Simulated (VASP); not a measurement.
# TiGa3 (I4/mmm) in VASP: single point with r2SCAN

Aim: the single point of TiGa3 with r2SCAN.

All numbers are computed with VASP 6.6.1; they aren't measurements. Logs are shortened: lines on timing, memory, paths and dates and some standing lists are left out, and cuts for length are marked.

## 1. The cell of the first run

The structure is tetragonal, space group I4/mmm (No. 139). The conventional cell has a = 3.789 Å, b = 3.789 Å, c = 8.734 Å, α = 90.00°, β = 90.00°, γ = 90.00°. Ti (site symmetry 4/mmm) has 12 Ga at 2.68 to 2.89 Å within 3.5 Å. Ga (site symmetry 4/mmm) has 4 Ti at 2.68 Å and 8 Ga at 2.89 Å within 3.5 Å. Ga (site symmetry -4m2) has 8 Ga at 2.68 to 2.89 Å and 4 Ti at 2.89 Å within 3.5 Å.

## 2. Single point, r2SCAN

Contents of POSCAR:

```
TiGa3
1.0
   -1.8945000000      1.8945000000      4.3670000000
    1.8945000000     -1.8945000000      4.3670000000
    1.8945000000      1.8945000000     -4.3670000000
Ti Ga
1 3
Direct
    0.0000000000      0.0000000000      0.0000000000
    0.5000000000      0.5000000000      0.0000000000
    0.7500000000      0.2500000000      0.5000000000
    0.2500000000      0.7500000000      0.5000000000
```

Contents of INCAR.step1:

```
SYSTEM = TiGa3
ALGO     = Normal         ! electronic algorithm
EDIFF    = 1E-4           ! SCF threshold, eV
ENCUT    = 520            ! plane-wave cutoff, eV
GGA      = PE             ! functional
ISMEAR   = 0              ! smearing method
LASPH    = .True.         ! aspherical terms in the spheres
LCHARG   = .False.        ! write CHGCAR
LREAL    = .False.        ! projectors in reciprocal space
LWAVE    = .True.         ! write WAVECAR
NBANDS   = 34             ! bands
NELM     = 60             ! most SCF steps
PREC     = Accurate       ! precision mode
SIGMA    = 0.1            ! smearing width, eV
```

Contents of INCAR.step2:

```
SYSTEM = TiGa3
ALGO     = Normal         ! electronic algorithm
EDIFF    = 1E-7           ! SCF threshold, eV
ENCUT    = 520            ! plane-wave cutoff, eV
ISIF     = 2              ! what is computed and relaxed
ISMEAR   = 0              ! smearing method
ISTART   = 1            
LASPH    = .True.         ! aspherical terms in the spheres
LCHARG   = .False.        ! write CHGCAR
LMIXTAU  = .True.       
LREAL    = .False.        ! projectors in reciprocal space
LWAVE    = .False.        ! write WAVECAR
METAGGA  = R2SCAN         ! meta-GGA
NBANDS   = 34             ! bands
NELM     = 60             ! most SCF steps
PREC     = Accurate       ! precision mode
SIGMA    = 0.1            ! smearing width, eV
```

Contents of KPOINTS:

```
k-points
0
Gamma
  6 6 6
  0 0 0
```

Potentials or basis: VASP PAW PBE potentials, release 64 (Ti_sv, Ga_d).

Launch:

```bash
$ cat potpaw_PBE.64/Ti_sv/POTCAR potpaw_PBE.64/Ga_d/POTCAR > POTCAR
$ cp INCAR.step1 INCAR
$ mpirun -np 1 vasp_std > vasp.out
$ cp INCAR.step2 INCAR
$ mpirun -np 1 vasp_std > vasp.out
```

OUTCAR:

```text
SYSTEM = TiGa3
   EDIFF = 1E-7
   ENCUT = 520
   ISIF = 2
   ISMEAR = 0
   ISTART = 1
   LASPH = .True.
   LREAL = .False.
   METAGGA = R2SCAN
   NELM = 60
   PREC = Accurate

 ion  position               nearest neighbor table
   1  0.000  0.000  0.000-   2 2.68   2 2.68   2 2.68   2 2.68   4 2.89   3 2.89   4 2.89   4 2.89
                             3 2.89   3 2.89   4 2.89   3 2.89
   2  0.500  0.500  0.000-   1 2.68   1 2.68   1 2.68   1 2.68   4 2.89   3 2.89   4 2.89   3 2.89
                             4 2.89   4 2.89   3 2.89   3 2.89
   3  0.750  0.250  0.500-   4 2.68   4 2.68   4 2.68   4 2.68   2 2.89   1 2.89   2 2.89   1 2.89
                             2 2.89   2 2.89   1 2.89   1 2.89
   4  0.250  0.750  0.500-   3 2.68   3 2.68   3 2.68   3 2.68   2 2.89   1 2.89   2 2.89   2 2.89
                             1 2.89   1 2.89   2 2.89   1 2.89

  LATTYP: Found a body centered tetragonal cell.
 ALAT       =     3.7890000000
 C/A-ratio  =     2.3050936923

  Lattice vectors:

 A1 = (  -1.8945000000,   1.8945000000,   4.3670000000)
 A2 = (   1.8945000000,  -1.8945000000,   4.3670000000)
 A3 = (   1.8945000000,   1.8945000000,  -4.3670000000)

Analysis of symmetry for initial positions (statically):
=====================================================================
 Subroutine PRICEL returns:
 Original cell was already a primitive cell.

 Routine SETGRP: Setting up the symmetry group for a
 body centered tetragonal supercell.

 Subroutine GETGRP returns: Found 16 space group operations
 (whereof 16 operations were pure point group operations)
 out of a pool of 16 trial point group operations.

The static configuration has the point symmetry D_4h.

Analysis of symmetry for dynamics (positions and initial velocities):
=====================================================================
 Subroutine PRICEL returns:
 Original cell was already a primitive cell.

 Routine SETGRP: Setting up the symmetry group for a
 body centered tetragonal supercell.

 Subroutine GETGRP returns: Found 16 space group operations
 (whereof 16 operations were pure point group operations)
 out of a pool of 16 trial point group operations.

The dynamic configuration has the point symmetry D_4h.
[... 92 lines left out ...]
   NGXF,Y,Z  is equivalent  to a cutoff of  25.96, 25.96, 25.96 a.u.
 SYSTEM =  TiGa3
   PREC   = accura    normal or accurate (medium, high low for compatibility)
   ISTART =      1    job   : 0-new  1-cont  2-samecut
   ICHARG =      0    charge: 1-file 2-atom 10-const
   ISPIN  =      1    spin polarized calculation?
   LNONCOLLINEAR =      F non collinear calculations
   LSORBIT =      F    spin-orbit coupling
   LASPH  =      T    aspherical Exc in radial PAW
   ENCUT  =  520.0 eV  38.22 Ry    6.18 a.u.   9.53  9.53  9.53*2*pi/ulx,y,z
   NELM   =     60;   NELMIN=  2; NELMDL=  0     # of ELM steps
   EDIFF  = 0.1E-06   stopping-criterion for ELM
   LREAL  =      F    real-space projection
   EDIFFG = 0.1E-05   stopping-criterion for IOM
   NSW    =      0    number of steps for IOM
   IBRION =     -1    ionic relax: 0-MD 1-quasi-New 2-CG
   NFREE  =      0    steps in history (QN), initial steepest desc. (CG)
   ISIF   =      2    stress and relaxation
   ISYM   =      2    0-nonsym 1-usesym 2-fastsym
   POTIM  = 0.5000    time-step for ionic-motion
   TEBEG  =    0.0;   TEEND  =   0.0 temperature during run
   PSTRESS=    0.0 pullay stress
   NELECT =      51.0000    total number of electrons
   NUPDOWN=      -1.0000    fix difference up-down
   EMIN   =  10.00;   EMAX   =-10.00  energy-range for DOS
   EFERMI =   0.00;   METHOD = LEGACY
   ISMEAR =     0;   SIGMA  =   0.10  broadening in eV -4-tet -1-fermi 0-gaus
   EFERMI_NEDOS =   21; number of points for ismear=-14 and -15
   IALGO  =     38    algorithm
   IMIX   =      4    mixing-type and parameters
     AMIX     =   0.40;   BMIX     =  1.00
     AMIX_MAG =   1.60;   BMIX_MAG =  1.00
  volume/ion in A,a.u.               =      15.67       105.77
  Fermi-wavevector in a.u.,A,eV,Ry     =   1.528225  2.887927 31.776039  2.335473
  Thomas-Fermi vector in A             =   2.636013
   LORBIT       =      0    0 simple, 1 ext, 2 COOP (PROOUT), +10 PAW based schemes
   METAGGA = R2SCAN    functional components
   LHFCALC =     F    Hartree Fock is set to
   AEXX    =    0.0000 exact exchange contribution
   IVDW    =     0    specifies the selected vdW correction
   LEPSILON=     F    determine dielectric tensor
   LRPA    =     F    only Hartree local field effects (RPA)
 non-spin polarized calculation
 Gauss-broadening in eV      SIGMA  =   0.10
  energy-cutoff  :      520.00
  volume of cell :       62.69
 maximum number of plane-waves:      1710
 NGX is ok and might be reduce to    40
   NGX = 19   NGY = 19   NGZ = 19

 number of electron      50.9999983 magnetization

 Free energy of the ion-electron system (eV)
  ---------------------------------------------------
  ext. energy  EPLUGINS =         0.00000000
  ---------------------------------------------------
  free energy    TOTEN  =       -48.88876587 eV

  energy without entropy =      -48.88387757  energy(sigma->0) =      -48.88632172

 E-fermi :   7.6284     XC(G=0): -13.2153

 val. band max:        7.6280616551   @ k =  -0.3333  -0.3333   0.1667
 cond. band min:       7.6880987928   @ k =   0.3333   0.0000   0.0000
 fundamental gap:      0.0600371377
 Fermi energy:         7.6283635558

 k-point     1 :       0.0000    0.0000    0.0000
  band No.  band energies     occupation
      1     -51.5760      2.00000
      2     -26.8467      2.00000
      3     -26.8467      2.00000
      4     -26.7505      2.00000
      5      -7.9471      2.00000
      6      -7.8132      2.00000
[... 877 lines left out ...]
     33      13.2955      0.00000
     34      14.7337      0.00000

 [... further k-points ...]
[... 5 lines left out ...]
  --------------------------------------------------------------------------------------
  -------------------------------------------------------------------------------------
  Total       -0.7193505     -0.7193505     -0.3401700      0.0000000      0.0000000      0.0000000
  in kB      -18.3830990    -18.3830990     -8.6930902      0.0000000      0.0000000      0.0000000
  external PRESSURE =     -15.1530961 kB  Pullay stress =       0.0000000 kB

 VOLUME and BASIS-vectors are now :
 -----------------------------------------------------------------------------
  energy-cutoff  :      520.00
  volume of cell :       62.69
      direct lattice vectors                 reciprocal lattice vectors
    -1.894500000  1.894500000  4.367000000     0.000000000  0.263921879  0.114495077
     1.894500000 -1.894500000  4.367000000     0.263921879  0.000000000  0.114495077
     1.894500000  1.894500000 -4.367000000     0.263921879  0.263921879  0.000000000

 POSITION                                       TOTAL-FORCE (eV/Angst)
 -----------------------------------------------------------------------------------
      0.00000      0.00000      0.00000        -0.000000     -0.000000      0.000000
      0.00000      0.00000      4.36700        -0.000000     -0.000000      0.000000
     -0.00000      1.89450      2.18350         0.000000      0.000000     -0.000000
      1.89450     -0.00000      2.18350        -0.000000     -0.000000     -0.000000
 -----------------------------------------------------------------------------------
    total drift:                               -0.000000     -0.000000      0.000000

  FREE ENERGIE OF THE ION-ELECTRON SYSTEM (eV)
  ---------------------------------------------------
  free  energy   TOTEN  =       -48.8887658667 eV

  energy  without entropy=      -48.8838775689  energy(sigma->0) =      -48.88632172
```

OUTCAR.step1:

```text
SYSTEM = TiGa3
   EDIFF = 1E-4
   ENCUT = 520
   GGA = PE
   ISMEAR = 0
[... 1122 lines left out ...]
      0.00000      0.00000      0.00000         0.000000     -0.000000     -0.000000
      0.00000      0.00000      4.36700         0.000000     -0.000000     -0.000000
     -0.00000      1.89450      2.18350         0.000000      0.000000     -0.000000
      1.89450     -0.00000      2.18350        -0.000000      0.000000      0.000000
 -----------------------------------------------------------------------------------
    total drift:                               -0.000000     -0.000000      0.000000

  FREE ENERGIE OF THE ION-ELECTRON SYSTEM (eV)
  ---------------------------------------------------
  free  energy   TOTEN  =       -18.0321875762 eV

  energy  without entropy=      -18.0271304438  energy(sigma->0) =      -18.02965901
```

It took 7.3 min on 1 thread of AMD EPYC 7R13 (Zen 3), shared host; peak memory 0.25 GiB.

What came out:

| Item | Value |
| --- | --- |
| Free energy | -48.8888 eV |
| Pressure | -1.5 GPa |

Stress tensor (GPa, compression positive):
```
-1.84  0.00  0.00
 0.00 -1.84  0.00
 0.00  0.00 -0.87
```

Levels at points of the mesh, in eV from the Fermi level:
```
           k point  band 22  band 23  band 24  band 25  band 26  band 27  band 28  band 29
(0.00, 0.00, 0.00)    -3.39    -1.37    -1.37    -1.20     0.67     1.11     2.09     2.09
(0.50, 0.00, 0.00)    -4.23    -4.08    -1.29    -0.31     0.59     1.81     2.84     2.87
(0.50, 0.50, 0.00)    -5.47    -4.34    -3.32    -2.65    -1.11     1.97     2.08     2.63
(0.50, 0.50, 0.50)    -2.11    -1.35    -1.35    -0.09     1.00     1.00     1.13     3.43
```

Caveat: the k points lie up to 0.39 Å⁻¹ apart; the PAW data sets were made with another functional, which shifts forces and pressure a little.
